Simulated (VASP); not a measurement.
# Cr (Im-3m) in VASP: settings compared, part 2 of 2

VASP 6.6.1. The steps go on from the part before.

## (5) Band structure, revPBE+D4

POSCAR

```
Cr
1.0
   -1.4844496776      1.4844496776      1.4844496776
    1.4844496776     -1.4844496776      1.4844496776
    1.4844496776      1.4844496776     -1.4844496776
Cr
1
Cartesian
    0.0000000000      0.0000000000      0.0000000000
```

INCAR.step1

```
ALGO = Normal
EDIFF = 1E-6
ENCUT = 520
GGA = RE
ISIF = 2
ISMEAR = 1
IVDW = 13
LASPH = True
LCHARG = True
LMAXMIX = 4
LREAL = False
LWAVE = False
NELECT = 12.5
NELM = 100
PREC = Accurate
SIGMA = 0.2
```

KPOINTS.step1

```
k-points
0
Gamma
  8 8 8
```

INCAR.step2

```
ALGO = Normal
EDIFF = 1E-6
ENCUT = 520
GGA = RE
ICHARG = 11
ISIF = 2
ISMEAR = 0
IVDW = 13
LASPH = True
LCHARG = False
LMAXMIX = 4
LREAL = False
LWAVE = False
NELECT = 12.5
NELM = 100
PREC = Accurate
SIGMA = 0.05
```

KPOINTS.step2

```
path GHNGPH,PN
10
line-mode
reciprocal
 0.0000000000  0.0000000000  0.0000000000  G
 0.5000000000 -0.5000000000  0.5000000000  H

 0.5000000000 -0.5000000000  0.5000000000  H
 0.0000000000  0.0000000000  0.5000000000  N

 0.0000000000  0.0000000000  0.5000000000  N
 0.0000000000  0.0000000000  0.0000000000  G

 0.0000000000  0.0000000000  0.0000000000  G
 0.2500000000  0.2500000000  0.2500000000  P

 0.2500000000  0.2500000000  0.2500000000  P
 0.5000000000 -0.5000000000  0.5000000000  H

 0.2500000000  0.2500000000  0.2500000000  P
 0.0000000000  0.0000000000  0.5000000000  N
```

Potentials or basis: VASP PAW PBE potentials, release 64 (Cr_pv).

The run is started by

```console
cat potpaw_PBE.64/Cr_pv/POTCAR > POTCAR
cp INCAR.step1 INCAR
cp KPOINTS.step1 KPOINTS
mpirun -np 1 vasp_std > vasp.out
cp INCAR.step2 INCAR
cp KPOINTS.step2 KPOINTS
mpirun -np 1 vasp_std > vasp.out
```

OUTCAR:

```text
EDIFF = 1E-6
   ENCUT = 520
   GGA = RE
   ICHARG = 11
   ISIF = 2
   ISMEAR = 0
   IVDW = 13
   LASPH = True
   LREAL = False
   NELECT = 12.5
   NELM = 100
   PREC = Accurate

 ion  position               nearest neighbor table
   1  0.000  0.000  0.000-

  LATTYP: Found a body centered cubic cell.
 ALAT       =     2.9688993552

  Lattice vectors:

 A1 = (  -1.4844496776,   1.4844496776,   1.4844496776)
 A2 = (   1.4844496776,  -1.4844496776,   1.4844496776)
 A3 = (   1.4844496776,   1.4844496776,  -1.4844496776)

Analysis of symmetry for initial positions (statically):
=====================================================================
 Subroutine PRICEL returns:
 Original cell was already a primitive cell.

 Routine SETGRP: Setting up the symmetry group for a
 body centered cubic supercell.

 Subroutine GETGRP returns: Found 48 space group operations
 (whereof 48 operations were pure point group operations)
 out of a pool of 48 trial point group operations.

The static configuration has the point symmetry O_h .

Analysis of symmetry for dynamics (positions and initial velocities):
=====================================================================
 Subroutine PRICEL returns:
 Original cell was already a primitive cell.

 Routine SETGRP: Setting up the symmetry group for a
 body centered cubic supercell.

 Subroutine GETGRP returns: Found 48 space group operations
 (whereof 48 operations were pure point group operations)
 out of a pool of 48 trial point group operations.

The dynamic configuration has the point symmetry O_h .

 Subroutine INISYM returns: Found 48 space group operations
 (whereof 48 operations are pure point group operations),
 and found     1 'primitive' translations

[... 129 lines left out ...]
  volume/ion in A,a.u.               =      13.08        88.30
  Fermi-wavevector in a.u.,A,eV,Ry     =   1.612350  3.046900 35.370698  2.599673
  Thomas-Fermi vector in A             =   2.707594
   LORBIT       =      0    0 simple, 1 ext, 2 COOP (PROOUT), +10 PAW based schemes
   GGA     = RE    functional components
   LHFCALC =     F    Hartree Fock is set to
   AEXX    =    0.0000 exact exchange contribution
   IVDW    =    13    specifies the selected vdW correction
   LEPSILON=     F    determine dielectric tensor
   LRPA    =     F    only Hartree local field effects (RPA)
 non-spin polarized calculation
 Gauss-broadening in eV      SIGMA  =   0.05
  energy-cutoff  :      520.00
  volume of cell :       13.08
 maximum number of plane-waves:       370
 NGX is ok and might be reduce to    20

 number of electron      12.5000008 magnetization

 Free energy of the ion-electron system (eV)
  ---------------------------------------------------
  ext. energy  EPLUGINS =         0.00000000
  ---------------------------------------------------
  free energy    TOTEN  =        -4.54877701 eV

  energy without entropy =       -4.54738915  energy(sigma->0) =       -4.54808308

 E-fermi :  10.4382     XC(G=0): -13.2206

 val. band max:       10.3574847183   @ k =   0.3333  -0.3333   0.5000
 cond. band min:      10.4403674005   @ k =   0.0000   0.0000   0.2222
 fundamental gap:      0.0828826821
 Fermi energy:        10.4381778733

 k-point     1 :       0.0000    0.0000    0.0000
  band No.  band energies     occupation
      1     -32.9206      2.00000
      2     -32.9206      2.00000
      3     -32.9206      2.00000
      4       1.5919      2.00000
      5       8.9200      2.00000
      6       8.9200      2.00000
      7       8.9200      2.00000
      8      10.7578      0.00000
      9      10.7578      0.00000
     10      17.2824      0.00000
[... 495 lines left out ...]
 k-point    40 :       0.2500    0.2500    0.2500
  band No.  band energies     occupation
      1     -33.2394      2.00000
      2     -33.2394      2.00000
      3     -33.2394      2.00000
      4       7.4024      2.00000
      5       7.4024      2.00000
      6       7.4024      2.00000
      7      11.1202      0.00000
      8      11.1202      0.00000
      9      17.2645      0.00000
     10      18.5216      0.00000

 [... further k-points ...]

------------------------ aborting loop because EDIFF is reached ----------------------------------------

  DFT-D4 for vdW energy calculation

  Edisp (eV):   -0.66508

  FORCE on cell =-STRESS in cart. coord.  units (eV):
  Direction    XX          YY          ZZ          XY          YZ          ZX
  --------------------------------------------------------------------------------------
  -------------------------------------------------------------------------------------
  Total       7.07567     7.07567     7.07567    -0.00000     0.00000    -0.00000
  in kB     866.40704   866.40704   866.40704    -0.00000     0.00000    -0.00000
  external pressure =      866.41 kB  Pullay stress =        0.00 kB

 VOLUME and BASIS-vectors are now :
 -----------------------------------------------------------------------------
  energy-cutoff  :      520.00
  volume of cell :       13.08
      direct lattice vectors                 reciprocal lattice vectors
    -1.484449678  1.484449678  1.484449678     0.000000000  0.336825160  0.336825160
     1.484449678 -1.484449678  1.484449678     0.336825160  0.000000000  0.336825160
     1.484449678  1.484449678 -1.484449678     0.336825160  0.336825160  0.000000000

 POSITION                                       TOTAL-FORCE (eV/Angst)
 -----------------------------------------------------------------------------------
      0.00000      0.00000      0.00000        -0.000000      0.000000      0.000000
 -----------------------------------------------------------------------------------
    total drift:                                0.000000     -0.000000      0.000000

  FREE ENERGIE OF THE ION-ELECTRON SYSTEM (eV)
  ---------------------------------------------------
  free  energy   TOTEN  =        -5.2138598756 eV

  energy  without entropy=       -5.2124720126  energy(sigma->0) =       -5.21316594
```

Run time: 12 s. Hardware: 1 thread of Intel Xeon Platinum 8488C (Sapphire Rapids), shared host; peak memory 0.12 GiB.

These settings aren't checked as converged: the numbers below hold their error.

What came out:

| Property | Result |
| --- | --- |
| Band gap along the path | none (metal or under the smearing width) |
| Dispersion energy per atom | -0.665 eV |

Caveat: the k mesh is coarse (spacing up to 0.37 Å⁻¹), so the values aren't converged; the cell is charged against a uniform background, so pressure and absolute levels hang on convention; the log is that of the step along the path at fixed density, whose energy, stress, charges and moments have no meaning; the PAW data sets were made with another functional, which shifts forces and pressure a little; the run has no spin polarisation; pairwise dispersion overbinds metals, which lowers pressure and volume.

## (6) Summary

| task | level | potentials or basis | spin | U | k mesh | smearing | LDAUTYPE | hund's J | supercell matrix | gap on the mesh (eV) | pressure (GPa) | moment (μB) |
| --- | --- | --- | --- | --- | --- | --- | --- | --- | --- | --- | --- | --- |
| single point | PBE+TS-HI+U | VASP PAW PBE potentials, release 64 (Cr_pv) | collinear, antiferromagnetic start | Cr d U = 3.5 eV, J = 0.9 eV | 11 × 6 × 13 | methfessel-paxton 0.2 eV | 1 | 0.9 | [1, 1, 0, -1, 1, 0, 0, 0, 1] | none | 17.1 | 0.00 |
| band structure | revPBE+U | VASP PAW PBE potentials, release 64 (Cr_pv) | collinear, ferromagnetic start | Cr d U = 6 eV | 12 × 12 × 12 | fermi-dirac 0.02 eV | - | - | - | - | - | 4.59 |
| density of states | LDA+U | VASP PAW LDA potentials, release 64 (Cr_pv) | off | Cr d U = 5 eV | 12 × 12 × 12 | gaussian 0.1 eV | - | - | - | none | -27.6 | - |

Alike in all rows: cell strained at random at fixed volume; cutoff (eV) 520.

Caveats: the U is typed as a test and isn't derived for this compound; pairwise dispersion overbinds metals, which lowers pressure and volume (some runs); the cell as given lies far from equilibrium (some runs); the potentials were made for another functional, which shifts forces and pressure (some runs); U without spin polarisation on a metal has little footing (some runs).

Absolute energies hang on the potentials; compare differences alone.
